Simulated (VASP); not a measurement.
# LaAs (Fm-3m) in VASP: single point with PBEsol

Aim: the single point of LaAs with PBEsol.

Everything below comes from runs of VASP 6.6.1. Logs are shortened: lines on timing, memory, paths and dates and some standing lists are left out, and cuts for length are marked.

**1. The cell of the first run**

It takes space group Fm-3m (No. 225, cubic). The conventional cell has a = 6.151 Å, b = 6.151 Å, c = 6.151 Å, α = 90.00°, β = 90.00°, γ = 90.00°. Within 4.0 Å of La (site symmetry m-3m) lie 6 As at 3.08 Å. Within 4.0 Å of As (site symmetry m-3m) lie 6 La at 3.08 Å.

**2. Single point, PBEsol**

Contents of INCAR:

```
SYSTEM = LaAs
PREC = Accurate ; ENCUT = 520
EDIFF = 1E-7 ; ISMEAR = -1
SIGMA = 0.05 ; LREAL = .FALSE.
LASPH = .TRUE. ; NELM = 60
ALGO = Normal ; ISIF = 2
LWAVE = .FALSE. ; LCHARG = .FALSE.
GGA = PS ; NBANDS = 15
```

Contents of KPOINTS:

```
Automatic mesh
0
G
  6 6 6
  0 0 0
```

Contents of POSCAR:

```
LaAs
1.0
    0.0000000000      3.0755000000      3.0755000000
    3.0755000000      0.0000000000      3.0755000000
    3.0755000000      3.0755000000      0.0000000000
La As
1 1
Direct
    0.5000000000      0.5000000000      0.5000000000
    0.0000000000      0.0000000000      0.0000000000
```

Potentials or basis: VASP PAW PBE potentials, release 64 (La, As).

The run is started by

```
> cat potpaw_PBE.64/La/POTCAR potpaw_PBE.64/As/POTCAR > POTCAR
> mpirun -np 1 vasp_std > vasp.out
```

OUTCAR:

```text
SYSTEM = LaAs
   PREC = Accurate
   ENCUT = 520
   EDIFF = 1E-7
   ISMEAR = -1
   LREAL = .FALSE.
   LASPH = .TRUE.
   NELM = 60
   ISIF = 2
   GGA = PS

 ion  position               nearest neighbor table
   1  0.500  0.500  0.500-   2 3.08   2 3.08   2 3.08   2 3.08   2 3.08   2 3.08
   2  0.000  0.000  0.000-   1 3.08   1 3.08   1 3.08   1 3.08   1 3.08   1 3.08

  LATTYP: Found a face centered cubic cell.
 ALAT       =     6.1510000000

  Lattice vectors:

 A1 = (   0.0000000000,   3.0755000000,   3.0755000000)
 A2 = (   3.0755000000,   0.0000000000,   3.0755000000)
 A3 = (   3.0755000000,   3.0755000000,   0.0000000000)

Analysis of symmetry for initial positions (statically):
=====================================================================
 Subroutine PRICEL returns:
 Original cell was already a primitive cell.

 Routine SETGRP: Setting up the symmetry group for a
 face centered cubic supercell.

 Subroutine GETGRP returns: Found 48 space group operations
 (whereof 48 operations were pure point group operations)
 out of a pool of 48 trial point group operations.

The static configuration has the point symmetry O_h .

Analysis of symmetry for dynamics (positions and initial velocities):
=====================================================================
 Subroutine PRICEL returns:
 Original cell was already a primitive cell.

 Routine SETGRP: Setting up the symmetry group for a
 face centered cubic supercell.

 Subroutine GETGRP returns: Found 48 space group operations
 (whereof 48 operations were pure point group operations)
 out of a pool of 48 trial point group operations.

The dynamic configuration has the point symmetry O_h .

 Subroutine INISYM returns: Found 48 space group operations
 (whereof 48 operations are pure point group operations),
 and found     1 'primitive' translations

----------------------------------------------------------------------------------------

                                     Primitive cell

  volume of cell :      58.1805

  direct lattice vectors                    reciprocal lattice vectors
     0.000000000  3.075500000  3.075500000    -0.162575191  0.162575191  0.162575191
     3.075500000  0.000000000  3.075500000     0.162575191 -0.162575191  0.162575191
     3.075500000  3.075500000  0.000000000     0.162575191  0.162575191 -0.162575191

  length of vectors
     4.349413811  4.349413811  4.349413811     0.281588491  0.281588491  0.281588491

  position of ions in fractional coordinates (direct lattice)
     0.500000000  0.500000000  0.500000000
     0.000000000  0.000000000  0.000000000

  ion indices of the primitive-cell ions
   primitive index   ion index
                 1           1
                 2           2

----------------------------------------------------------------------------------------

 KPOINTS: Automatic mesh

Automatic generation of k-mesh.
 Grid dimensions read from file:
 generate k-points for:    6    6    6

 Generating k-lattice:

  Cartesian coordinates                     Fractional coordinates (reciprocal lattice)
    -0.027095865  0.027095865  0.027095865     0.166666667  0.000000000  0.000000000
     0.027095865 -0.027095865  0.027095865     0.000000000  0.166666667  0.000000000
     0.027095865  0.027095865 -0.027095865     0.000000000  0.000000000  0.166666667

  Length of vectors
     0.046931415  0.046931415  0.046931415

  Shift w.r.t. Gamma in fractional coordinates (k-lattice)
     0.000000000  0.000000000  0.000000000

 Subroutine IBZKPT returns following result:
 ===========================================

 Found     16 irreducible k-points:

 Following reciprocal coordinates:
            Coordinates               Weight
  0.000000  0.000000  0.000000      1.000000
  0.166667  0.000000  0.000000      8.000000
  0.333333  0.000000  0.000000      8.000000
  0.500000  0.000000  0.000000      4.000000
  0.166667  0.166667  0.000000      6.000000
  0.333333  0.166667  0.000000     24.000000
[... 8 lines left out ...]
 -0.333333  0.333333  0.166667     24.000000
 -0.333333  0.500000  0.166667     12.000000
   k-points           NKPTS =     16   k-points in BZ     NKDIM =     16   number of bands    NBANDS=     15
   number of dos      NEDOS =    301   number of ions     NIONS =      2
   total plane-waves  NPLWV =  32768
   dimension x,y,z NGX =    32 NGY =   32 NGZ =   32
   dimension x,y,z NGXF=    64 NGYF=   64 NGZF=   64
   ions per type =               1   1
   NGX,Y,Z   is equivalent  to a cutoff of  12.23, 12.23, 12.23 a.u.
   NGXF,Y,Z  is equivalent  to a cutoff of  24.46, 24.46, 24.46 a.u.
 SYSTEM =  LaAs
   PREC   = accura    normal or accurate (medium, high low for compatibility)
   ISTART =      0    job   : 0-new  1-cont  2-samecut
   ICHARG =      2    charge: 1-file 2-atom 10-const
   ISPIN  =      1    spin polarized calculation?
   LNONCOLLINEAR =      F non collinear calculations
   LSORBIT =      F    spin-orbit coupling
   LASPH  =      T    aspherical Exc in radial PAW
   ENCUT  =  520.0 eV  38.22 Ry    6.18 a.u.   8.09  8.09  8.09*2*pi/ulx,y,z
   NELM   =     60;   NELMIN=  2; NELMDL= -5     # of ELM steps
   EDIFF  = 0.1E-06   stopping-criterion for ELM
   LREAL  =      F    real-space projection
   EDIFFG = 0.1E-05   stopping-criterion for IOM
   NSW    =      0    number of steps for IOM
   IBRION =     -1    ionic relax: 0-MD 1-quasi-New 2-CG
   NFREE  =      0    steps in history (QN), initial steepest desc. (CG)
   ISIF   =      2    stress and relaxation
   ISYM   =      2    0-nonsym 1-usesym 2-fastsym
   POTIM  = 0.5000    time-step for ionic-motion
   TEBEG  =    0.0;   TEEND  =   0.0 temperature during run
   PSTRESS=    0.0 pullay stress
   NELECT =      16.0000    total number of electrons
   NUPDOWN=      -1.0000    fix difference up-down
   EMIN   =  10.00;   EMAX   =-10.00  energy-range for DOS
   EFERMI =   0.00;   METHOD = LEGACY
   ISMEAR =    -1;   SIGMA  =   0.05  broadening in eV -4-tet -1-fermi 0-gaus
   EFERMI_NEDOS =   21; number of points for ismear=-14 and -15
   IALGO  =     38    algorithm
   IMIX   =      4    mixing-type and parameters
     AMIX     =   0.40;   BMIX     =  1.00
     AMIX_MAG =   1.60;   BMIX_MAG =  1.00
  volume/ion in A,a.u.               =      29.09       196.31
  Fermi-wavevector in a.u.,A,eV,Ry     =   1.064606  2.011814 15.420665  1.133387
  Thomas-Fermi vector in A             =   2.200131
   LORBIT       =      0    0 simple, 1 ext, 2 COOP (PROOUT), +10 PAW based schemes
   GGA     = PS    functional components
   LHFCALC =     F    Hartree Fock is set to
   AEXX    =    0.0000 exact exchange contribution
   IVDW    =     0    specifies the selected vdW correction
   LEPSILON=     F    determine dielectric tensor
   LRPA    =     F    only Hartree local field effects (RPA)
 non-spin polarized calculation
  energy-cutoff  :      520.00
  volume of cell :       58.18
 maximum number of plane-waves:      1588
   NGX = 17   NGY = 17   NGZ = 17

 number of electron      16.0000001 magnetization

 Free energy of the ion-electron system (eV)
  ---------------------------------------------------
  ext. energy  EPLUGINS =         0.00000000
  ---------------------------------------------------
  free energy    TOTEN  =       -13.52201873 eV

  energy without entropy =      -13.51960268  energy(sigma->0) =      -13.52081070

 E-fermi :   5.8565     XC(G=0):  -9.7772

 val. band max:        5.6893136759   @ k =   0.5000   0.5000   0.0000
 cond. band min:       5.9829929135   @ k =   0.3333   0.3333   0.0000
 fundamental gap:      0.2936792376
 Fermi energy:         5.8565297320

 k-point     1 :       0.0000    0.0000    0.0000
  band No.  band energies     occupation
      1     -26.1447      2.00000
      2      -9.7035      2.00000
      3      -9.7035      2.00000
      4      -9.7035      2.00000
      5      -4.0051      2.00000
      6       5.9945      0.11902
      7       5.9945      0.11902
      8       5.9945      0.11902
      9       7.4798      0.00000
     10       7.4798      0.00000
     11       7.4798      0.00000
     12       8.3223      0.00000
     13       8.3850      0.00000
     14       8.3850      0.00000
     15       8.8546      0.00000

 k-point     2 :       0.1667    0.0000    0.0000
  band No.  band energies     occupation
      1     -26.1353      2.00000
      2      -9.8723      2.00000
      3      -9.7124      2.00000
      4      -9.7124      2.00000
      5      -3.6836      2.00000
      6       4.7986      2.00000
      7       5.2944      1.99997
      8       5.2944      1.99997
      9       7.5102      0.00000
     10       7.8151      0.00000
     11       7.8151      0.00000
     12       8.5920      0.00000
     13       8.6322      0.00000
     14       8.6322      0.00000
     15       8.8577      0.00000

 k-point     3 :       0.3333    0.0000    0.0000
  band No.  band energies     occupation
      1     -26.1161      2.00000
      2     -10.1754      2.00000
      3      -9.7300      2.00000
      4      -9.7300      2.00000
      5      -3.0254      2.00000
      6       3.2959      2.00000
      7       4.4625      2.00000
      8       4.4625      2.00000
      9       7.8311      0.00000
     10       8.3374      0.00000
     11       8.3374      0.00000
     12       8.7209      0.00000
     13       8.7209      0.00000
     14       8.7728      0.00000
     15       8.8640      0.00000

 k-point     4 :       0.5000    0.0000    0.0000
  band No.  band energies     occupation
      1     -26.1065      2.00000
      2     -10.3136      2.00000
      3      -9.7388      2.00000
      4      -9.7388      2.00000
      5      -2.6719      2.00000
      6       2.6700      2.00000
      7       4.1550      2.00000
      8       4.1550      2.00000
      9       8.1797      0.00000
     10       8.4776      0.00000
     11       8.4776      0.00000
     12       8.7388      0.00000
     13       8.7388      0.00000
     14       8.8092      0.00000
     15       8.8672      0.00000
[... 163 lines left out ...]
 k-point    14 :       0.5000    0.3333    0.1667
  band No.  band energies     occupation
      1     -26.1034      2.00000
      2     -10.1174      2.00000
      3      -9.8883      2.00000
      4      -9.7931      2.00000
      5      -3.1819      2.00000
      6       3.6303      2.00000
      7       4.5792      2.00000
      8       4.8799      2.00000
      9       7.3489      0.00000
     10       8.4781      0.00000
     11       8.5485      0.00000
     12       8.6088      0.00000
     13       8.7138      0.00000
     14       8.7801      0.00000
     15       8.8556      0.00000

 k-point    15 :      -0.3333    0.3333    0.1667
  band No.  band energies     occupation
      1     -26.0970      2.00000
      2     -10.1265      2.00000
      3      -9.9362      2.00000
      4      -9.8290      2.00000
      5      -3.1378      2.00000
      6       3.6835      2.00000
      7       4.5932      2.00000
      8       4.6056      2.00000
      9       7.9850      0.00000
     10       8.0696      0.00000
     11       8.5873      0.00000
     12       8.6500      0.00000
     13       8.7234      0.00000
     14       8.7917      0.00000
     15       8.8284      0.00000

 k-point    16 :      -0.3333    0.5000    0.1667
  band No.  band energies     occupation
      1     -26.0939      2.00000
      2     -10.0624      2.00000
      3      -9.9353      2.00000
      4      -9.9101      2.00000
      5      -3.3747      2.00000
      6       4.4525      2.00000
      7       4.6820      2.00000
      8       4.8469      2.00000
      9       7.2110      0.00000
     10       8.3924      0.00000
     11       8.6254      0.00000
     12       8.6683      0.00000
     13       8.7046      0.00000
     14       8.7862      0.00000
     15       8.8614      0.00000

------------------------ aborting loop because EDIFF is reached ----------------------------------------

  FORCE on cell =-STRESS in cart. coord.  units (eV):
  Direction    XX          YY          ZZ          XY          YZ          ZX
  --------------------------------------------------------------------------------------
  -------------------------------------------------------------------------------------
  Total       -0.4613360     -0.4613360     -0.4613360      0.0000000      0.0000000      0.0000000
  in kB      -12.7043001    -12.7043001    -12.7043001      0.0000000      0.0000000      0.0000000
  external PRESSURE =     -12.7043001 kB  Pullay stress =       0.0000000 kB

 VOLUME and BASIS-vectors are now :
 -----------------------------------------------------------------------------
  energy-cutoff  :      520.00
  volume of cell :       58.18
      direct lattice vectors                 reciprocal lattice vectors
     0.000000000  3.075500000  3.075500000    -0.162575191  0.162575191  0.162575191
     3.075500000  0.000000000  3.075500000     0.162575191 -0.162575191  0.162575191
     3.075500000  3.075500000  0.000000000     0.162575191  0.162575191 -0.162575191

 POSITION                                       TOTAL-FORCE (eV/Angst)
 -----------------------------------------------------------------------------------
      3.07550      3.07550      3.07550        -0.000000     -0.000000     -0.000000
      0.00000      0.00000      0.00000         0.000000      0.000000      0.000000
 -----------------------------------------------------------------------------------
    total drift:                                0.000000     -0.000000      0.000000

  FREE ENERGIE OF THE ION-ELECTRON SYSTEM (eV)
  ---------------------------------------------------
  free  energy   TOTEN  =       -13.5220187262 eV

  energy  without entropy=      -13.5196026796  energy(sigma->0) =      -13.52081070
```

Wall time 54 s (1 thread of Intel Xeon 8259CL, shared host); peak memory 0.19 GiB.

Results:

```
Free energy            : -13.5220 eV
Pressure               : -1.3 GPa
Band gap on the k mesh : zero (band 8 reaches 5.99 eV, above the bottom of band 9 at 5.69 eV)
```

Caveat: the PAW data sets were made with another functional, which shifts forces and pressure a little; spin-orbit coupling is left out, which moves the levels of the heavy elements.
